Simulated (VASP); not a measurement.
# WS2 (Tungstenite): gap against volume and shear, part 2 of 4

Aim: follow the gap and pressure of WS2 (Tungstenite) through compression, expansion and shear. All runs use PBE. Left out of this account: 1 further run (fields: a reference on another mesh). The start is a cell from a database of measured crystal structures.

VASP 6.6.1; PBE; plane waves and PAW (W, S).

Still holding for the runs below: Spin-orbit coupling is off here; with elements this heavy it splits and shifts levels by tenths of an eV or more.

So far, least gap on mesh and path (eV): step 2 (bands, cell as listed) 0.996.

## 3. Bands, volume times 1.04

The cell is expanded evenly, with fractional positions held.

Input file INCAR:

```
SYSTEM = WS2
PREC = Accurate
ENCUT = 400
EDIFF = 1E-06
NELM = 100
ISMEAR = -1
SIGMA = 0.05
LREAL = .FALSE.
ALGO = Normal
GGA = PE
NBANDS = 34
LASPH = .TRUE.
LORBIT = 11
LWAVE = .FALSE.
LCHARG = .FALSE.
KPAR = 4
```

Input file POSCAR:

```
WS2
1.0
    3.1946942321      0.0000000000      0.0000000000
   -1.5973471161      2.7666863623      0.0000000000
    0.0000000000      0.0000000000     12.4851633333
W S
2 4
Direct
    0.3333333333      0.6666666667      0.2500000000
    0.6666666667      0.3333333333      0.7500000000
    0.3333333333      0.6666666667      0.6225000000
    0.6666666667      0.3333333333      0.1225000000
    0.3333333333      0.6666666667      0.8775000000
    0.6666666667      0.3333333333      0.3775000000
```

Input file KPOINTS:

```
Automatic mesh
0
Gamma
9 9 2
0 0 0
```

Input file KPOINTS_OPT:

```
Line mode
16
Line-mode
Reciprocal
  0.00000000   0.00000000   0.00000000 GAMMA
  0.50000000   0.00000000   0.00000000 M

  0.50000000   0.00000000   0.00000000 M
  0.33333333   0.33333333   0.00000000 K

  0.33333333   0.33333333   0.00000000 K
  0.00000000   0.00000000   0.00000000 GAMMA

  0.00000000   0.00000000   0.00000000 GAMMA
  0.00000000   0.00000000   0.50000000 A

  0.00000000   0.00000000   0.50000000 A
  0.50000000   0.00000000   0.50000000 L

  0.50000000   0.00000000   0.50000000 L
  0.33333333   0.33333333   0.50000000 H

  0.33333333   0.33333333   0.50000000 H
  0.00000000   0.00000000   0.50000000 A

  0.50000000   0.00000000   0.50000000 L
  0.50000000   0.00000000   0.00000000 M

  0.33333333   0.33333333   0.00000000 K
  0.33333333   0.33333333   0.50000000 H
```

The projector-augmented-wave data sets are W and S (PBE family, release 64).

Started as:

```
$ mpirun -np 4 vasp_std
```

Log:

```text
[... set-up lines as in an earlier step ...]
 entering main loop
       N       E                     dE             d eps       ncg     rms          rms(c)
DAV:   1     0.134249883966E+03    0.13425E+03   -0.13326E+04  1632   0.757E+02
DAV:   2    -0.391713608409E+02   -0.17342E+03   -0.16323E+03  2036   0.194E+02
DAV:   3    -0.501870709886E+02   -0.11016E+02   -0.10863E+02  2110   0.478E+01
DAV:   4    -0.503451997797E+02   -0.15813E+00   -0.15792E+00  2136   0.639E+00
DAV:   5    -0.503480802607E+02   -0.28805E-02   -0.28798E-02  2112   0.839E-01    0.373E+01
DAV:   6    -0.477888352039E+02    0.25592E+01   -0.51345E+00  2332   0.123E+01    0.154E+01
DAV:   7    -0.475016961121E+02    0.28714E+00   -0.18759E+00  1964   0.838E+00    0.931E+00
DAV:   8    -0.473407740217E+02    0.16092E+00   -0.32870E-01  2164   0.331E+00    0.132E+00
DAV:   9    -0.473395190699E+02    0.12550E-02   -0.50536E-02  1974   0.108E+00    0.722E-01
DAV:  10    -0.473376471371E+02    0.18719E-02   -0.11650E-02  2090   0.481E-01    0.288E-01
DAV:  11    -0.473373775004E+02    0.26964E-03   -0.99380E-04  2060   0.157E-01    0.175E-01
DAV:  12    -0.473374449019E+02   -0.67401E-04   -0.31901E-04  1900   0.851E-02    0.496E-02
DAV:  13    -0.473374468159E+02   -0.19139E-05   -0.25623E-05  2152   0.266E-02    0.247E-02
DAV:  14    -0.473374471927E+02   -0.37685E-06   -0.36027E-06  1828   0.938E-03
   1 F= -.47337447E+02 E0= -.47337447E+02  d E =-.677339E-06
 Start KPOINTS_OPT (optional k-point list driver)
k-point batch [1-24\144]
       N       E                     dE             ncg
DAV:   1     0.455942814584E+04   -0.13963E+05     1632
DAV:   2     0.341115607505E+03   -0.42183E+04     2068
DAV:   3     0.825553184525E+02   -0.25856E+03     2032
DAV:   4     0.789423984692E+02   -0.36129E+01     2112
DAV:   5     0.788768192268E+02   -0.65579E-01     2096
DAV:   6     0.788751977359E+02   -0.16215E-02     2184
DAV:   7     0.788751491612E+02   -0.48575E-04     2094
DAV:   8     0.788751476957E+02   -0.14655E-05     1584
DAV:   9     0.788751475265E+02   -0.16920E-06     1404
[...]
k-point batch [121-144\144]
       N       E                     dE             ncg
DAV:   1     0.402017696608E+04   -0.26393E+05     1632
DAV:   2     0.161840039811E+03   -0.38583E+04     1988
DAV:   3    -0.719935897310E+02   -0.23383E+03     2102
DAV:   4    -0.749285253870E+02   -0.29349E+01     2008
DAV:   5    -0.749779332385E+02   -0.49408E-01     2180
DAV:   6    -0.749789294245E+02   -0.99619E-03     2040
DAV:   7    -0.749789562437E+02   -0.26819E-04     2180
DAV:   8    -0.749789569125E+02   -0.66877E-06     1456
```

Wall time 38 s (4 MPI ranks of Intel Xeon 6975P-C (Granite Rapids), shared host); peak memory 1.1 GiB; 2.5 min of CPU time.

Parts of OUTCAR (step 3):

```text
  LATTYP: Found a hexagonal cell.
 ALAT       =     3.1946942321
 C/A-ratio  =     3.9080933655

 Found     24 irreducible k-points:

   dimension x,y,z NGX =    24 NGY =   24 NGZ =   84
   dimension x,y,z NGXF=    48 NGYF=   48 NGZF=  168

   ENCUT  =  400.0 eV  29.40 Ry    5.42 a.u.   5.21  5.21 20.36*2*pi/ulx,y,z

   NELECT =      36.0000    total number of electrons

 E-fermi :   6.4002

 k-point     1 :       0.0000    0.0000    0.0000
  band No.  band energies     occupation
    ...
     14       3.8528      2.00000
     15       3.8528      2.00000
     16       4.4617      2.00000
     17       4.8248      2.00000
     18       5.8981      1.99991
     19       8.1820      0.00000
     20       8.1820      0.00000
     21       8.1910      0.00000
     22       8.1910      0.00000
     23       8.1974      0.00000
    ...

 k-point     2 :       0.1111   -0.0000    0.0000
  band No.  band energies     occupation
    ...
     14       3.5588      2.00000
     15       3.8206      2.00000
     16       4.6163      2.00000
     17       4.8306      2.00000
     18       5.5320      2.00000
     19       7.8228      0.00000
     20       8.0149      0.00000
     21       8.0382      0.00000
     22       8.1170      0.00000
     23       8.1653      0.00000
    ...

  Total       -1.7502801     -1.7502801     -2.1339880      0.0000000     -0.0000000     -0.0000000
  in kB      -25.4117562    -25.4117562    -30.9826892      0.0000000     -0.0000000     -0.0000000
  external PRESSURE =     -27.2687338 kB  Pullay stress =       0.0000000 kB

  energy-cutoff  :      400.00
  volume of cell :      110.35
      direct lattice vectors                 reciprocal lattice vectors
     3.194694232  0.000000000  0.000000000     0.313019002  0.180721605  0.000000000
    -1.597347116  2.766686362  0.000000000     0.000000000  0.361443210  0.000000000
     0.000000000  0.000000000 12.485163333     0.000000000  0.000000000  0.080095068

 POSITION                                       TOTAL-FORCE (eV/Angst)
 -----------------------------------------------------------------------------------
     -0.00000      1.84446      3.12129         0.000000     -0.000000     -0.000000
      1.59735      0.92223      9.36387         0.000000     -0.000000     -0.000000
     -0.00000      1.84446      7.77201         0.000000      0.000000      0.614961
      1.59735      0.92223      1.52943        -0.000000     -0.000000      0.614961
     -0.00000      1.84446     10.95573         0.000000      0.000000     -0.614961
      1.59735      0.92223      4.71315        -0.000000     -0.000000     -0.614961
 -----------------------------------------------------------------------------------
    total drift:                               -0.000000      0.000000     -0.000000

  FREE ENERGIE OF THE ION-ELECTRON SYSTEM (eV)
  ---------------------------------------------------
  free  energy   TOTEN  =       -47.3374471927 eV

  energy  without entropy=      -47.3374465154  energy(sigma->0) =      -47.33744685

 total charge
# of ion       s       p       d       tot
------------------------------------------
    1        0.550   0.676   4.176   5.402
    2        0.550   0.676   4.176   5.402
    3        1.361   2.341   0.000   3.702
    4        1.361   2.341   0.000   3.702
    5        1.361   2.341   0.000   3.702
    6        1.361   2.341   0.000   3.702
--------------------------------------------------
tot          6.543  10.717   8.353  25.613

[... 3 parts as in an earlier step ...]

[... 7 further parts left out ...]
```

This step gave:

| Quantity | Value |
| --- | --- |
| free energy (TOTEN) | -47.34 eV |
| Fermi energy | 6.400 eV |
| pressure | -2.727 GPa |
| least gap on mesh and path | 1.032 eV |
| least direct gap on mesh and path | 1.741 eV |

The electronic bands at the labelled points (eV, zero at the valence-band top; v1 is the highest filled band, c1 the lowest empty one):

| point | v4 | v3 | v2 | v1 | c1 | c2 | c3 | c4 |
| --- | --- | --- | --- | --- | --- | --- | --- | --- |
| Γ | -2.05 | -1.44 | -1.07 | 0.00 | 2.28 | 2.28 | 2.29 | 2.29 |
| 0.53 of the way | -2.33 | -1.90 | -1.59 | -1.43 | 1.40 | 1.81 | 2.01 | 2.27 |
| M | -1.86 | -1.67 | -1.57 | -1.40 | 2.22 | 2.26 | 2.52 | 2.78 |
| 0.53 of the way | -2.89 | -2.52 | -1.05 | -0.82 | 1.85 | 1.93 | 2.62 | 2.85 |
| K | -2.83 | -2.83 | -0.63 | -0.44 | 1.30 | 1.30 | 2.11 | 3.22 |
| 0.47 of the way | -2.04 | -1.89 | -1.41 | -1.38 | 1.03 | 1.85 | 2.11 | 2.20 |
| Γ | -2.05 | -1.44 | -1.07 | 0.00 | 2.28 | 2.28 | 2.29 | 2.29 |
| 0.47 of the way | -2.05 | -1.94 | -0.69 | -0.06 | 2.28 | 2.28 | 2.28 | 2.28 |
| A | -2.07 | -2.07 | -0.28 | -0.28 | 2.27 | 2.27 | 2.27 | 2.27 |
| 0.53 of the way | -2.31 | -2.31 | -1.48 | -1.48 | 1.78 | 1.78 | 1.90 | 1.90 |
| L | -1.76 | -1.76 | -1.47 | -1.47 | 2.24 | 2.24 | 2.67 | 2.67 |
| 0.47 of the way | -2.75 | -2.75 | -0.98 | -0.98 | 1.99 | 1.99 | 2.77 | 2.77 |
| H | -2.99 | -2.99 | -0.54 | -0.54 | 1.30 | 1.30 | 2.60 | 2.60 |
| 0.53 of the way | -1.91 | -1.91 | -1.35 | -1.35 | 1.41 | 1.41 | 2.10 | 2.10 |
| A | -2.07 | -2.07 | -0.28 | -0.28 | 2.27 | 2.27 | 2.27 | 2.27 |
| jump to L | -1.76 | -1.76 | -1.47 | -1.47 | 2.24 | 2.24 | 2.67 | 2.67 |
| 0.53 of the way | -1.83 | -1.69 | -1.54 | -1.42 | 2.22 | 2.25 | 2.57 | 2.75 |
| M | -1.86 | -1.67 | -1.57 | -1.40 | 2.22 | 2.26 | 2.52 | 2.78 |
| jump to K | -2.83 | -2.83 | -0.63 | -0.44 | 1.30 | 1.30 | 2.11 | 3.22 |
| 0.47 of the way | -2.89 | -2.89 | -0.61 | -0.47 | 1.30 | 1.30 | 2.23 | 3.04 |
| H | -2.99 | -2.99 | -0.54 | -0.54 | 1.30 | 1.30 | 2.60 | 2.60 |

Of the projections kept (W, S), the largest for each band there; the rest of the weight can lie on other orbitals:

| point | v4 | v3 | v2 | v1 | c1 | c2 | c3 | c4 |
| --- | --- | --- | --- | --- | --- | --- | --- | --- |
| Γ | W 0.59 | S 0.90 | W 0.86 | W 0.74 | W 0.56 | W 0.56 | S 0.57 | S 0.57 |
| M | S 0.81 | S 0.80 | W 0.73 | W 0.77 | W 0.98 | W 0.97 | W 0.91 | W 0.92 |
| K | S 0.65 | S 0.65 | W 0.84 | W 0.82 | W 0.96 | W 0.96 | W 0.81 | W 0.74 |
| Γ | W 0.59 | S 0.90 | W 0.86 | W 0.74 | W 0.56 | W 0.56 | S 0.57 | S 0.57 |
| A | W 0.59 | W 0.59 | W 0.70 | W 0.70 | W 0.54 | W 0.54 | W 0.54 | W 0.54 |
| L | S 0.80 | S 0.80 | W 0.75 | W 0.75 | W 0.98 | W 0.98 | W 0.91 | W 0.91 |

Force by atom:

| atom | x (eV/Å) | y (eV/Å) | z (eV/Å) | size |
| --- | --- | --- | --- | --- |
| W1 | 0.000 | 0.000 | 0.000 | 0.000 |
| W2 | 0.000 | 0.000 | 0.000 | 0.000 |
| S3 | 0.000 | 0.000 | 0.615 | 0.615 |
| S4 | 0.000 | 0.000 | 0.615 | 0.615 |
| S5 | 0.000 | 0.000 | -0.615 | 0.615 |
| S6 | 0.000 | 0.000 | -0.615 | 0.615 |

The gap is 1.03 eV, indirect, from Γ to a point between the labelled ones. That is +0.04 eV from the cell as listed. The pressure is -2.73 GPa.

## 4. Bands, volume times 1.08

The cell is expanded evenly, with fractional positions held.

INCAR is that of step 3.

POSCAR, as its differences from that of step 3:

```diff
@@ -2,5 +2,5 @@
 1.0
-    3.1946942321      0.0000000000      0.0000000000
-   -1.5973471161      2.7666863623      0.0000000000
-    0.0000000000      0.0000000000     12.4851633333
+    3.2351376930      0.0000000000      0.0000000000
+   -1.6175688465      2.8017114269      0.0000000000
+    0.0000000000      0.0000000000     12.6432201545
 W S
```

KPOINTS is that of step 3.

KPOINTS_OPT is that of step 3.

Started as:

```
$ mpirun -np 4 vasp_std
```

Log:

```text
[... set-up lines as in an earlier step ...]
 entering main loop
       N       E                     dE             d eps       ncg     rms          rms(c)
DAV:   1     0.134869210720E+03    0.13487E+03   -0.13248E+04  1632   0.755E+02
DAV:   2    -0.391439253247E+02   -0.17401E+03   -0.16355E+03  2046   0.192E+02
DAV:   3    -0.502550960133E+02   -0.11111E+02   -0.10961E+02  2136   0.475E+01
DAV:   4    -0.504112859523E+02   -0.15619E+00   -0.15601E+00  2096   0.635E+00
DAV:   5    -0.504142537716E+02   -0.29678E-02   -0.29671E-02  2164   0.861E-01    0.346E+01
DAV:   6    -0.477054990232E+02    0.27088E+01   -0.56572E+00  2270   0.130E+01    0.142E+01
DAV:   7    -0.473908485683E+02    0.31465E+00   -0.21093E+00  1974   0.896E+00    0.911E+00
DAV:   8    -0.471973564711E+02    0.19349E+00   -0.35444E-01  2208   0.344E+00    0.117E+00
DAV:   9    -0.471974667215E+02   -0.11025E-03   -0.56025E-02  1906   0.112E+00    0.727E-01
DAV:  10    -0.471958168152E+02    0.16499E-02   -0.89745E-03  2112   0.419E-01    0.242E-01
DAV:  11    -0.471955478672E+02    0.26895E-03   -0.91041E-04  1958   0.145E-01    0.190E-01
DAV:  12    -0.471956429454E+02   -0.95078E-04   -0.42979E-04  1882   0.901E-02    0.353E-02
DAV:  13    -0.471956421907E+02    0.75467E-06   -0.34145E-05  2068   0.276E-02    0.278E-02
DAV:  14    -0.471956434907E+02   -0.13000E-05   -0.40814E-06  1832   0.936E-03    0.955E-03
DAV:  15    -0.471956432915E+02    0.19919E-06   -0.49733E-07  1510   0.380E-03
   1 F= -.47195643E+02 E0= -.47195643E+02  d E =-.597242E-06
 Start KPOINTS_OPT (optional k-point list driver)
k-point batch [1-24\144]
       N       E                     dE             ncg
DAV:   1     0.428919468982E+04   -0.14178E+05     1632
DAV:   2     0.106164726992E+03   -0.41830E+04     1994
DAV:   3    -0.166552236372E+03   -0.27272E+03     2024
DAV:   4    -0.170522594752E+03   -0.39704E+01     2048
DAV:   5    -0.170595762599E+03   -0.73168E-01     2098
DAV:   6    -0.170597613475E+03   -0.18509E-02     2142
DAV:   7    -0.170597669010E+03   -0.55535E-04     2110
DAV:   8    -0.170597670784E+03   -0.17738E-05     1628
DAV:   9    -0.170597670954E+03   -0.17060E-06     1414
[...]
k-point batch [121-144\144]
       N       E                     dE             ncg
DAV:   1     0.382817419953E+04   -0.26775E+05     1632
DAV:   2    -0.776407272627E+02   -0.39058E+04     2032
DAV:   3    -0.319490254673E+03   -0.24185E+03     2084
DAV:   4    -0.322578706580E+03   -0.30885E+01     2024
DAV:   5    -0.322630080515E+03   -0.51374E-01     2200
DAV:   6    -0.322631215060E+03   -0.11345E-02     2040
DAV:   7    -0.322631246489E+03   -0.31429E-04     2224
DAV:   8    -0.322631247287E+03   -0.79819E-06     1390
```

Elapsed: 36 s, on 4 MPI ranks; peak memory 1.1 GiB.

OUTCAR, selected parts (step 4):

```text
  LATTYP: Found a hexagonal cell.
 ALAT       =     3.2351376930
 C/A-ratio  =     3.9080933655

 Found     24 irreducible k-points:

   ENCUT  =  400.0 eV  29.40 Ry    5.42 a.u.   5.28  5.28 20.62*2*pi/ulx,y,z

   NELECT =      36.0000    total number of electrons

 E-fermi :   5.9541

 k-point     1 :       0.0000    0.0000    0.0000
  band No.  band energies     occupation
    ...
     14       3.4963      2.00000
     15       3.4963      2.00000
     16       4.0474      2.00000
     17       4.4909      2.00000
     18       5.4443      1.99993
     19       7.6463      0.00000
     20       7.6463      0.00000
     21       7.6708      0.00000
     22       7.6708      0.00000
     23       7.6879      0.00000
    ...

 k-point     2 :       0.1111   -0.0000    0.0000
  band No.  band energies     occupation
    ...
     14       3.2176      2.00000
     15       3.4559      2.00000
     16       4.1850      2.00000
     17       4.4890      2.00000
     18       5.1015      2.00000
     19       7.2986      0.00000
     20       7.4858      0.00000
     21       7.5275      0.00000
     22       7.5851      0.00000
     23       7.6555      0.00000
    ...

  Total       -5.3870691     -5.3870691     -6.1748347      0.0000000      0.0000000      0.0000000
  in kB      -75.3163487    -75.3163487    -86.3300605      0.0000000      0.0000000      0.0000000
  external PRESSURE =     -78.9875860 kB  Pullay stress =       0.0000000 kB

  energy-cutoff  :      400.00
  volume of cell :      114.60
      direct lattice vectors                 reciprocal lattice vectors
     3.235137693  0.000000000  0.000000000     0.309105854  0.178462348  0.000000000
    -1.617568846  2.801711427  0.000000000     0.000000000  0.356924696  0.000000000
     0.000000000  0.000000000 12.643220154     0.000000000  0.000000000  0.079093774

 POSITION                                       TOTAL-FORCE (eV/Angst)
 -----------------------------------------------------------------------------------
     -0.00000      1.86781      3.16081         0.000000      0.000000      0.000000
      1.61757      0.93390      9.48242         0.000000      0.000000      0.000000
     -0.00000      1.86781      7.87040        -0.000000      0.000000      1.189165
      1.61757      0.93390      1.54879         0.000000     -0.000000      1.189165
     -0.00000      1.86781     11.09443        -0.000000      0.000000     -1.189165
      1.61757      0.93390      4.77282         0.000000     -0.000000     -1.189165
 -----------------------------------------------------------------------------------
    total drift:                               -0.000000      0.000000     -0.000000

  FREE ENERGIE OF THE ION-ELECTRON SYSTEM (eV)
  ---------------------------------------------------
  free  energy   TOTEN  =       -47.1956432915 eV

  energy  without entropy=      -47.1956426942  energy(sigma->0) =      -47.19564299

 total charge
# of ion       s       p       d       tot
------------------------------------------
    1        0.532   0.634   4.090   5.256
    2        0.532   0.634   4.090   5.256
    3        1.361   2.321   0.000   3.682
    4        1.361   2.321   0.000   3.682
    5        1.361   2.321   0.000   3.682
    6        1.361   2.321   0.000   3.682
--------------------------------------------------
tot          6.507  10.554   8.181  25.242

[... 4 parts as in an earlier step ...]

[... 7 further parts left out ...]
```

This step gave:

```yaml
scf_cycles: 15
free_energy_toten: -47.20 eV
fermi_energy: 5.954 eV
pressure: -7.899 GPa
least_gap_on_mesh_and_path: 1.058 eV
least_direct_gap_on_mesh_and_path: 1.657 eV
```

Electronic bands along the path, in eV, zero at the valence-band top; v1 is the highest filled band, c1 the lowest empty one:

| point | v4 | v3 | v2 | v1 | c1 | c2 | c3 | c4 |
| --- | --- | --- | --- | --- | --- | --- | --- | --- |
| Γ | -1.95 | -1.40 | -0.95 | 0.00 | 2.20 | 2.20 | 2.23 | 2.23 |
| 0.47 of the way | -2.35 | -1.69 | -1.27 | -1.18 | 1.36 | 1.78 | 1.97 | 2.16 |
| M | -1.79 | -1.61 | -1.46 | -1.30 | 2.13 | 2.17 | 2.44 | 2.65 |
| 0.47 of the way | -2.78 | -2.43 | -1.01 | -0.81 | 1.87 | 1.96 | 2.66 | 2.75 |
| K | -2.74 | -2.74 | -0.55 | -0.38 | 1.27 | 1.27 | 2.15 | 3.11 |
| 0.47 of the way | -1.97 | -1.85 | -1.31 | -1.28 | 1.06 | 1.80 | 2.05 | 2.15 |
| Γ | -1.95 | -1.40 | -0.95 | 0.00 | 2.20 | 2.20 | 2.23 | 2.23 |
| 0.47 of the way | -1.95 | -1.84 | -0.63 | -0.05 | 2.20 | 2.20 | 2.22 | 2.22 |
| A | -1.97 | -1.97 | -0.25 | -0.25 | 2.21 | 2.21 | 2.21 | 2.21 |
| 0.47 of the way | -2.11 | -2.11 | -1.19 | -1.19 | 1.70 | 1.70 | 1.87 | 1.87 |
| L | -1.70 | -1.70 | -1.37 | -1.37 | 2.15 | 2.15 | 2.56 | 2.56 |
| 0.47 of the way | -2.65 | -2.65 | -0.90 | -0.90 | 1.92 | 1.92 | 2.68 | 2.68 |
| H | -2.89 | -2.89 | -0.47 | -0.47 | 1.27 | 1.27 | 2.59 | 2.59 |
| 0.47 of the way | -1.95 | -1.95 | -1.29 | -1.29 | 1.39 | 1.39 | 2.15 | 2.15 |
| A | -1.97 | -1.97 | -0.25 | -0.25 | 2.21 | 2.21 | 2.21 | 2.21 |
| jump to L | -1.70 | -1.70 | -1.37 | -1.37 | 2.15 | 2.15 | 2.56 | 2.56 |
| 0.47 of the way | -1.76 | -1.64 | -1.43 | -1.32 | 2.13 | 2.16 | 2.48 | 2.63 |
| M | -1.79 | -1.61 | -1.46 | -1.30 | 2.13 | 2.17 | 2.44 | 2.65 |
| jump to K | -2.74 | -2.74 | -0.55 | -0.38 | 1.27 | 1.27 | 2.15 | 3.11 |
| 0.47 of the way | -2.80 | -2.80 | -0.53 | -0.41 | 1.27 | 1.27 | 2.26 | 2.99 |
| H | -2.89 | -2.89 | -0.47 | -0.47 | 1.27 | 1.27 | 2.59 | 2.59 |

Of the projections kept (W, S), the largest for each band there; the rest of the weight can lie on other orbitals:

| point | v4 | v3 | v2 | v1 | c1 | c2 | c3 | c4 |
| --- | --- | --- | --- | --- | --- | --- | --- | --- |
| Γ | W 0.59 | S 0.90 | W 0.86 | W 0.75 | S 0.55 | S 0.55 | W 0.57 | W 0.57 |
| M | S 0.82 | S 0.80 | W 0.74 | W 0.78 | W 0.98 | W 0.97 | W 0.92 | W 0.92 |
| K | S 0.64 | S 0.64 | W 0.85 | W 0.82 | W 0.96 | W 0.96 | W 0.81 | W 0.81 |
| Γ | W 0.59 | S 0.90 | W 0.86 | W 0.75 | S 0.55 | S 0.55 | W 0.57 | W 0.57 |
| A | W 0.58 | W 0.58 | W 0.72 | W 0.72 | W 0.54 | W 0.54 | W 0.54 | W 0.54 |
| L | S 0.81 | S 0.81 | W 0.76 | W 0.76 | W 0.98 | W 0.98 | W 0.92 | W 0.92 |

Force by atom:

| atom | x (eV/Å) | y (eV/Å) | z (eV/Å) | size |
| --- | --- | --- | --- | --- |
| W1 | 0.00 | 0.00 | 0.00 | 0.00 |
| W2 | 0.00 | 0.00 | 0.00 | 0.00 |
| S3 | 0.00 | 0.00 | 1.19 | 1.19 |
| S4 | 0.00 | 0.00 | 1.19 | 1.19 |
| S5 | 0.00 | 0.00 | -1.19 | 1.19 |
| S6 | 0.00 | 0.00 | -1.19 | 1.19 |

The gap is 1.06 eV, indirect, from Γ to a point between the labelled ones. That is +0.06 eV from the cell as listed. The pressure is -7.90 GPa.

[end of part 2 of 4]

[Lines on the potential files, build, host, timing and source positions are cut from VASP's logs without a mark.]

[Logs are printed without paths, hosts, clocks, repeated set-up lines and the standing remarks that a program may print on its own settings, such as how far it seeks lower states.]

[Hosts, paths, dates, database ids (printed as entryN), source tags and the programs' standing remarks are cut or masked in the printed files.]

[A measured line is paired with the nearest computed mode of its activity, which favours agreement.]

[In band tables of VASP the shares of atoms and orbitals are scaled to a sum of 1 inside the atoms' spheres.]
